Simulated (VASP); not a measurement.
# Ti3InC (Pm-3m) in VASP: further runs

The runs below take Ti3InC through single point, with PBEsol.

All numbers are computed with VASP 6.6.1; they aren't measurements. Logs are shortened: lines on timing, memory, paths and dates and some standing lists are left out, and cuts for length are marked.

## (1) The cell of the first run

The structure is cubic, space group Pm-3m (No. 221). The conventional cell has a = 4.119 Å, b = 4.119 Å, c = 4.119 Å, α = 90.00°, β = 90.00°, γ = 90.00°. Within 2.7 Å of Ti (site symmetry 4/mmm) lie 2 C at 2.06 Å. Within 3.8 Å of In (site symmetry m-3m) lie 12 Ti at 2.91 Å and 8 C at 3.57 Å. C (site symmetry m-3m) has 6 Ti at 2.06 Å within 2.7 Å.

## (2) Single point, PBEsol

Input file INCAR:

```
SYSTEM = Ti3InC
PREC = Accurate ; ENCUT = 520
EDIFF = 1E-6 ; ISMEAR = -1
SIGMA = 0.05 ; LREAL = .False.
LASPH = .True. ; NELM = 80
ALGO = Normal ; ISIF = 2
LWAVE = .False. ; LCHARG = .False.
GGA = PS ; NBANDS = 34
```

Input file KPOINTS:

```
regular mesh
0
Gamma
  6 6 6
  0 0 0
```

Input file POSCAR:

```
Ti3InC
1.0
    4.1194593014      0.0000000000      0.0000000000
    0.0000000000      4.1194593014      0.0000000000
    0.0000000000      0.0000000000      4.1194593014
Ti In C
3 1 1
Direct
    0.5000000000      0.5000000000      0.0000000000
    0.5000000000      0.0000000000      0.5000000000
    0.0000000000      0.5000000000      0.5000000000
    0.0000000000      0.0000000000      0.0000000000
    0.5000000000      0.5000000000      0.5000000000
```

Potentials or basis: VASP PAW PBE potentials, release 64 (Ti_sv, In_d, C).

On the command line:

```console
cat potpaw_PBE.64/Ti_sv/POTCAR potpaw_PBE.64/In_d/POTCAR potpaw_PBE.64/C/POTCAR > POTCAR
mpirun -np 1 vasp_std > vasp.out
```

OUTCAR:

```text
SYSTEM = Ti3InC
   PREC = Accurate
   ENCUT = 520
   EDIFF = 1E-6
   ISMEAR = -1
   LREAL = .False.
   LASPH = .True.
   NELM = 80
   ISIF = 2
   GGA = PS

 ion  position               nearest neighbor table
   1  0.500  0.500  0.000-   5 2.06   5 2.06   4 2.91   2 2.91   2 2.91   3 2.91   3 2.91   2 2.91
                             4 2.91   2 2.91   3 2.91   4 2.91   3 2.91   4 2.91
   2  0.500  0.000  0.500-   5 2.06   5 2.06   4 2.91   1 2.91   1 2.91   4 2.91   1 2.91   3 2.91
                             3 2.91   1 2.91   3 2.91   4 2.91   4 2.91   3 2.91
   3  0.000  0.500  0.500-   5 2.06   5 2.06   4 2.91   1 2.91   1 2.91   4 2.91   2 2.91   4 2.91
                             4 2.91   1 2.91   2 2.91   2 2.91   1 2.91   2 2.91
   4  0.000  0.000  0.000-   1 2.91   2 2.91   3 2.91   2 2.91   3 2.91   1 2.91   3 2.91   3 2.91
                             1 2.91   2 2.91   2 2.91   1 2.91
   5  0.500  0.500  0.500-   1 2.06   2 2.06   3 2.06   1 2.06   2 2.06   3 2.06

  LATTYP: Found a simple cubic cell.
 ALAT       =     4.1194593014

  Lattice vectors:

 A1 = (   4.1194593014,   0.0000000000,   0.0000000000)
 A2 = (   0.0000000000,   4.1194593014,   0.0000000000)
 A3 = (   0.0000000000,   0.0000000000,   4.1194593014)

Analysis of symmetry for initial positions (statically):
=====================================================================
 Subroutine PRICEL returns:
 Original cell was already a primitive cell.

 Routine SETGRP: Setting up the symmetry group for a
 simple cubic supercell.

 Subroutine GETGRP returns: Found 48 space group operations
 (whereof 48 operations were pure point group operations)
 out of a pool of 48 trial point group operations.

The static configuration has the point symmetry O_h .

Analysis of symmetry for dynamics (positions and initial velocities):
=====================================================================
 Subroutine PRICEL returns:
 Original cell was already a primitive cell.

 Routine SETGRP: Setting up the symmetry group for a
 simple cubic supercell.

 Subroutine GETGRP returns: Found 48 space group operations
 (whereof 48 operations were pure point group operations)
 out of a pool of 48 trial point group operations.

The dynamic configuration has the point symmetry O_h .

 Subroutine INISYM returns: Found 48 space group operations
 (whereof 48 operations are pure point group operations),
 and found     1 'primitive' translations

----------------------------------------------------------------------------------------

                                     Primitive cell

  volume of cell :      69.9070

  direct lattice vectors                    reciprocal lattice vectors
     4.119459301  0.000000000  0.000000000     0.242750305  0.000000000  0.000000000
     0.000000000  4.119459301  0.000000000     0.000000000  0.242750305  0.000000000
     0.000000000  0.000000000  4.119459301     0.000000000  0.000000000  0.242750305

  length of vectors
     4.119459301  4.119459301  4.119459301     0.242750305  0.242750305  0.242750305

  position of ions in fractional coordinates (direct lattice)
     0.500000000  0.500000000  0.000000000
     0.500000000  0.000000000  0.500000000
     0.000000000  0.500000000  0.500000000
     0.000000000  0.000000000  0.000000000
     0.500000000  0.500000000  0.500000000

  ion indices of the primitive-cell ions
   primitive index   ion index
                 1           1
                 2           2
                 3           3
                 4           4
                 5           5

----------------------------------------------------------------------------------------

 KPOINTS: regular mesh

Automatic generation of k-mesh.
 Grid dimensions read from file:
 generate k-points for:    6    6    6

 Generating k-lattice:

  Cartesian coordinates                     Fractional coordinates (reciprocal lattice)
     0.040458384  0.000000000  0.000000000     0.166666667  0.000000000  0.000000000
     0.000000000  0.040458384  0.000000000     0.000000000  0.166666667  0.000000000
     0.000000000  0.000000000  0.040458384     0.000000000  0.000000000  0.166666667

  Length of vectors
     0.040458384  0.040458384  0.040458384

  Shift w.r.t. Gamma in fractional coordinates (k-lattice)
     0.000000000  0.000000000  0.000000000

 Subroutine IBZKPT returns following result:
 ===========================================

 Found     20 irreducible k-points:

 Following reciprocal coordinates:
            Coordinates               Weight
  0.000000  0.000000  0.000000      1.000000
  0.166667  0.000000  0.000000      6.000000
  0.333333  0.000000  0.000000      6.000000
  0.500000  0.000000  0.000000      3.000000
  0.166667  0.166667  0.000000     12.000000
  0.333333  0.166667  0.000000     24.000000
[... 12 lines left out ...]
  0.500000  0.500000  0.333333      6.000000
  0.500000  0.500000  0.500000      1.000000
   k-points           NKPTS =     20   k-points in BZ     NKDIM =     20   number of bands    NBANDS=     34
   number of dos      NEDOS =    301   number of ions     NIONS =      5
   total plane-waves  NPLWV =  32768
   dimension x,y,z NGX =    32 NGY =   32 NGZ =   32
   dimension x,y,z NGXF=    64 NGYF=   64 NGZF=   64
   ions per type =               3   1   1
   NGX,Y,Z   is equivalent  to a cutoff of  12.91, 12.91, 12.91 a.u.
   NGXF,Y,Z  is equivalent  to a cutoff of  25.83, 25.83, 25.83 a.u.
 SYSTEM =  Ti3InC
   PREC   = accura    normal or accurate (medium, high low for compatibility)
   ISTART =      0    job   : 0-new  1-cont  2-samecut
   ICHARG =      2    charge: 1-file 2-atom 10-const
   ISPIN  =      1    spin polarized calculation?
   LNONCOLLINEAR =      F non collinear calculations
   LSORBIT =      F    spin-orbit coupling
   LASPH  =      T    aspherical Exc in radial PAW
   ENCUT  =  520.0 eV  38.22 Ry    6.18 a.u.   7.66  7.66  7.66*2*pi/ulx,y,z
   NELM   =     80;   NELMIN=  2; NELMDL= -5     # of ELM steps
   EDIFF  = 0.1E-05   stopping-criterion for ELM
   LREAL  =      F    real-space projection
   EDIFFG = 0.1E-04   stopping-criterion for IOM
   NSW    =      0    number of steps for IOM
   IBRION =     -1    ionic relax: 0-MD 1-quasi-New 2-CG
   NFREE  =      0    steps in history (QN), initial steepest desc. (CG)
   ISIF   =      2    stress and relaxation
   ISYM   =      2    0-nonsym 1-usesym 2-fastsym
   POTIM  = 0.5000    time-step for ionic-motion
   TEBEG  =    0.0;   TEEND  =   0.0 temperature during run
   PSTRESS=    0.0 pullay stress
   NELECT =      53.0000    total number of electrons
   NUPDOWN=      -1.0000    fix difference up-down
   EMIN   =  10.00;   EMAX   =-10.00  energy-range for DOS
   EFERMI =   0.00;   METHOD = LEGACY
   ISMEAR =    -1;   SIGMA  =   0.05  broadening in eV -4-tet -1-fermi 0-gaus
   EFERMI_NEDOS =   21; number of points for ismear=-14 and -15
   IALGO  =     38    algorithm
   IMIX   =      4    mixing-type and parameters
     AMIX     =   0.40;   BMIX     =  1.00
     AMIX_MAG =   1.60;   BMIX_MAG =  1.00
  volume/ion in A,a.u.               =      13.98        94.35
  Fermi-wavevector in a.u.,A,eV,Ry     =   1.492771  2.820928 30.318757  2.228366
  Thomas-Fermi vector in A             =   2.605257
   LORBIT       =      0    0 simple, 1 ext, 2 COOP (PROOUT), +10 PAW based schemes
   GGA     = PS    functional components
   LHFCALC =     F    Hartree Fock is set to
   AEXX    =    0.0000 exact exchange contribution
   IVDW    =     0    specifies the selected vdW correction
   LEPSILON=     F    determine dielectric tensor
   LRPA    =     F    only Hartree local field effects (RPA)
 non-spin polarized calculation
  energy-cutoff  :      520.00
  volume of cell :       69.91
 maximum number of plane-waves:      1924
 NGX is ok and might be reduce to    32
   NGX = 15   NGY = 15   NGZ = 15

 number of electron      52.9999998 magnetization

 Free energy of the ion-electron system (eV)
  ---------------------------------------------------
  ext. energy  EPLUGINS =         0.00000000
  ---------------------------------------------------
  free energy    TOTEN  =       -40.63865587 eV

  energy without entropy =      -40.61296820  energy(sigma->0) =      -40.62581203

 E-fermi :  10.1640     XC(G=0): -12.3347

 val. band max:       10.1546276780   @ k =   0.5000   0.3333   0.1667
 cond. band min:      10.1774759074   @ k =   0.3333   0.3333   0.3333
 fundamental gap:      0.0228482294
 Fermi energy:        10.1640304396

 k-point     1 :       0.0000    0.0000    0.0000
  band No.  band energies     occupation
      1     -46.4612      2.00000
      2     -46.3278      2.00000
      3     -46.3278      2.00000
      4     -23.0506      2.00000
      5     -23.0506      2.00000
      6     -23.0506      2.00000
[... 26 lines left out ...]
     33      12.8157      0.00000
     34      12.8157      0.00000

 k-point     2 :       0.1667    0.0000    0.0000
  band No.  band energies     occupation
      1     -46.4533      2.00000
      2     -46.3357      2.00000
      3     -46.3277      2.00000
      4     -23.0320      2.00000
      5     -23.0320      2.00000
      6     -23.0225      2.00000
[... 26 lines left out ...]
     33      13.1930      0.00000
     34      13.5145      0.00000

 k-point     3 :       0.3333    0.0000    0.0000
  band No.  band energies     occupation
      1     -46.4330      2.00000
      2     -46.3561      2.00000
      3     -46.3275      2.00000
      4     -22.9871      2.00000
      5     -22.9871      2.00000
      6     -22.9443      2.00000
[... 26 lines left out ...]
     33      12.6372      0.00000
     34      13.5941      0.00000

 k-point     4 :       0.5000    0.0000    0.0000
  band No.  band energies     occupation
      1     -46.4166      2.00000
      2     -46.3724      2.00000
      3     -46.3274      2.00000
      4     -22.9573      2.00000
      5     -22.9573      2.00000
      6     -22.8609      2.00000
[... 26 lines left out ...]
     33      12.5224      0.00000
     34      13.5582      0.00000

 k-point     5 :       0.1667    0.1667    0.0000
  band No.  band energies     occupation
      1     -46.4459      2.00000
      2     -46.3389      2.00000
      3     -46.3319      2.00000
      4     -23.0475      2.00000
      5     -23.0129      2.00000
      6     -22.9688      2.00000
[... 473 lines left out ...]
 k-point    18 :       0.5000    0.3333    0.3333
  band No.  band energies     occupation
      1     -46.3828      2.00000
      2     -46.3717      2.00000
      3     -46.3605      2.00000
      4     -23.2022      2.00000
      5     -22.9914      2.00000
      6     -22.9790      2.00000
[... 26 lines left out ...]
     33      12.2082      0.00000
     34      13.3845      0.00000

 k-point    19 :       0.5000    0.5000    0.3333
  band No.  band energies     occupation
      1     -46.3716      2.00000
      2     -46.3716      2.00000
      3     -46.3716      2.00000
      4     -23.2398      2.00000
      5     -23.0127      2.00000
      6     -22.9843      2.00000
[... 26 lines left out ...]
     33      12.2203      0.00000
     34      13.2365      0.00000

 k-point    20 :       0.5000    0.5000    0.5000
  band No.  band energies     occupation
      1     -46.3715      2.00000
      2     -46.3715      2.00000
      3     -46.3715      2.00000
      4     -23.2842      2.00000
      5     -23.0116      2.00000
      6     -23.0116      2.00000
[... 26 lines left out ...]
     33      12.2079      0.00000
     34      13.4589      0.00000

------------------------ aborting loop because EDIFF is reached ----------------------------------------

  FORCE on cell =-STRESS in cart. coord.  units (eV):
  Direction    XX          YY          ZZ          XY          YZ          ZX
  --------------------------------------------------------------------------------------
  -------------------------------------------------------------------------------------
  Total        4.5268658      4.5268658      4.5268658      0.0000000      0.0000000     -0.0000000
  in kB      103.7498688    103.7498688    103.7498688      0.0000000      0.0000000     -0.0000000
  external PRESSURE =     103.7498688 kB  Pullay stress =       0.0000000 kB

 VOLUME and BASIS-vectors are now :
 -----------------------------------------------------------------------------
  energy-cutoff  :      520.00
  volume of cell :       69.91
      direct lattice vectors                 reciprocal lattice vectors
     4.119459301  0.000000000  0.000000000     0.242750305  0.000000000  0.000000000
     0.000000000  4.119459301  0.000000000     0.000000000  0.242750305  0.000000000
     0.000000000  0.000000000  4.119459301     0.000000000  0.000000000  0.242750305

 POSITION                                       TOTAL-FORCE (eV/Angst)
 -----------------------------------------------------------------------------------
      2.05973      2.05973      0.00000         0.000000      0.000000      0.000000
      2.05973      0.00000      2.05973         0.000000      0.000000      0.000000
      0.00000      2.05973      2.05973         0.000000      0.000000      0.000000
      0.00000      0.00000      0.00000         0.000000      0.000000      0.000000
      2.05973      2.05973      2.05973         0.000000      0.000000      0.000000
 -----------------------------------------------------------------------------------
    total drift:                                0.000000     -0.000000     -0.000000

  FREE ENERGIE OF THE ION-ELECTRON SYSTEM (eV)
  ---------------------------------------------------
  free  energy   TOTEN  =       -40.6386558664 eV

  energy  without entropy=      -40.6129681986  energy(sigma->0) =      -40.62581203
```

It used 98 s of CPU time on 1 thread of AMD EPYC 7R13 Processor (Zen 3) (shared host).

What came out:

| Property | Result |
| --- | --- |
| Free energy | -40.6387 eV |
| Pressure | 10.4 GPa |

Levels at points of the mesh, in eV from the Fermi level:
```
           k point  band 24  band 25  band 26  band 27  band 28  band 29  band 30  band 31
(0.00, 0.00, 0.00)    -1.55    -1.49    -1.49    -1.49     1.59     1.59     1.59     2.24
(0.50, 0.00, 0.00)    -1.71    -1.71    -1.21    -0.31     0.55     1.04     1.48     1.48
(0.50, 0.50, 0.00)    -2.54    -1.80     0.23     0.23     0.33     0.33     1.32     1.42
(0.50, 0.50, 0.50)    -1.70    -1.70     0.38     0.38     0.38     0.38     0.38     0.38
```

Caveat: the PAW data sets were made with another functional, which shifts forces and pressure a little; spin-orbit coupling is left out, which moves the levels of the heavy elements.

## (3) Single point, PBEsol

This run uses another cell than the first one, of 14.39 Å³/atom, 1.029 times its volume.

Input file INCAR:

```
PREC = Accurate ; ENCUT = 520
EDIFF = 1E-7 ; ISMEAR = -1
SIGMA = 0.05 ; LREAL = F
LASPH = T ; NELM = 80
ALGO = Normal ; ISIF = 2
LWAVE = F ; LCHARG = F
GGA = PS ; NBANDS = 34
```

Input file KPOINTS:

```
Automatic mesh
0
Gamma
  6 6 6
```

Edit POSCAR of step 2 so:

```diff
@@ -2,5 +2,5 @@
 1.0
-    4.1194593014      0.0000000000      0.0000000000
-    0.0000000000      4.1194593014      0.0000000000
-    0.0000000000      0.0000000000      4.1194593014
+    4.1588823599      0.0000000000      0.0000000000
+    0.0000000000      4.1588823599      0.0000000000
+    0.0000000000      0.0000000000      4.1588823599
 Ti In C
```

Potentials or basis: VASP PAW PBE potentials, release 64 (Ti_sv, In_d, C).

On the command line:

```console
cat potpaw_PBE.64/Ti_sv/POTCAR potpaw_PBE.64/In_d/POTCAR potpaw_PBE.64/C/POTCAR > POTCAR
mpirun -np 1 vasp_std > vasp.out
```

It used 230 s of CPU time on 1 thread of AMD EPYC 7R13 Processor (Zen 3), on a shared host.

It converged, with:

```
Free energy : -40.7360 eV
Pressure    : 5.0 GPa
```

Levels at points of the mesh, in eV from the Fermi level:
| k point | band 24 | band 25 | band 26 | band 27 | band 28 | band 29 | band 30 | band 31 |
| --- | --- | --- | --- | --- | --- | --- | --- | --- |
| (0.00, 0.00, 0.00) | -1.52 | -1.44 | -1.44 | -1.44 | 1.52 | 1.52 | 1.52 | 2.15 |
| (0.50, 0.00, 0.00) | -1.66 | -1.66 | -1.16 | -0.31 | 0.53 | 0.99 | 1.43 | 1.43 |
| (0.50, 0.50, 0.00) | -2.47 | -1.74 | 0.22 | 0.22 | 0.32 | 0.32 | 1.27 | 1.35 |
| (0.50, 0.50, 0.50) | -1.70 | -1.70 | 0.36 | 0.36 | 0.36 | 0.37 | 0.37 | 0.37 |

Caveat: the PAW data sets were made with another functional, which shifts forces and pressure a little; spin-orbit coupling is left out, which moves the levels of the heavy elements.

(Part 1 of 2 ends here.)
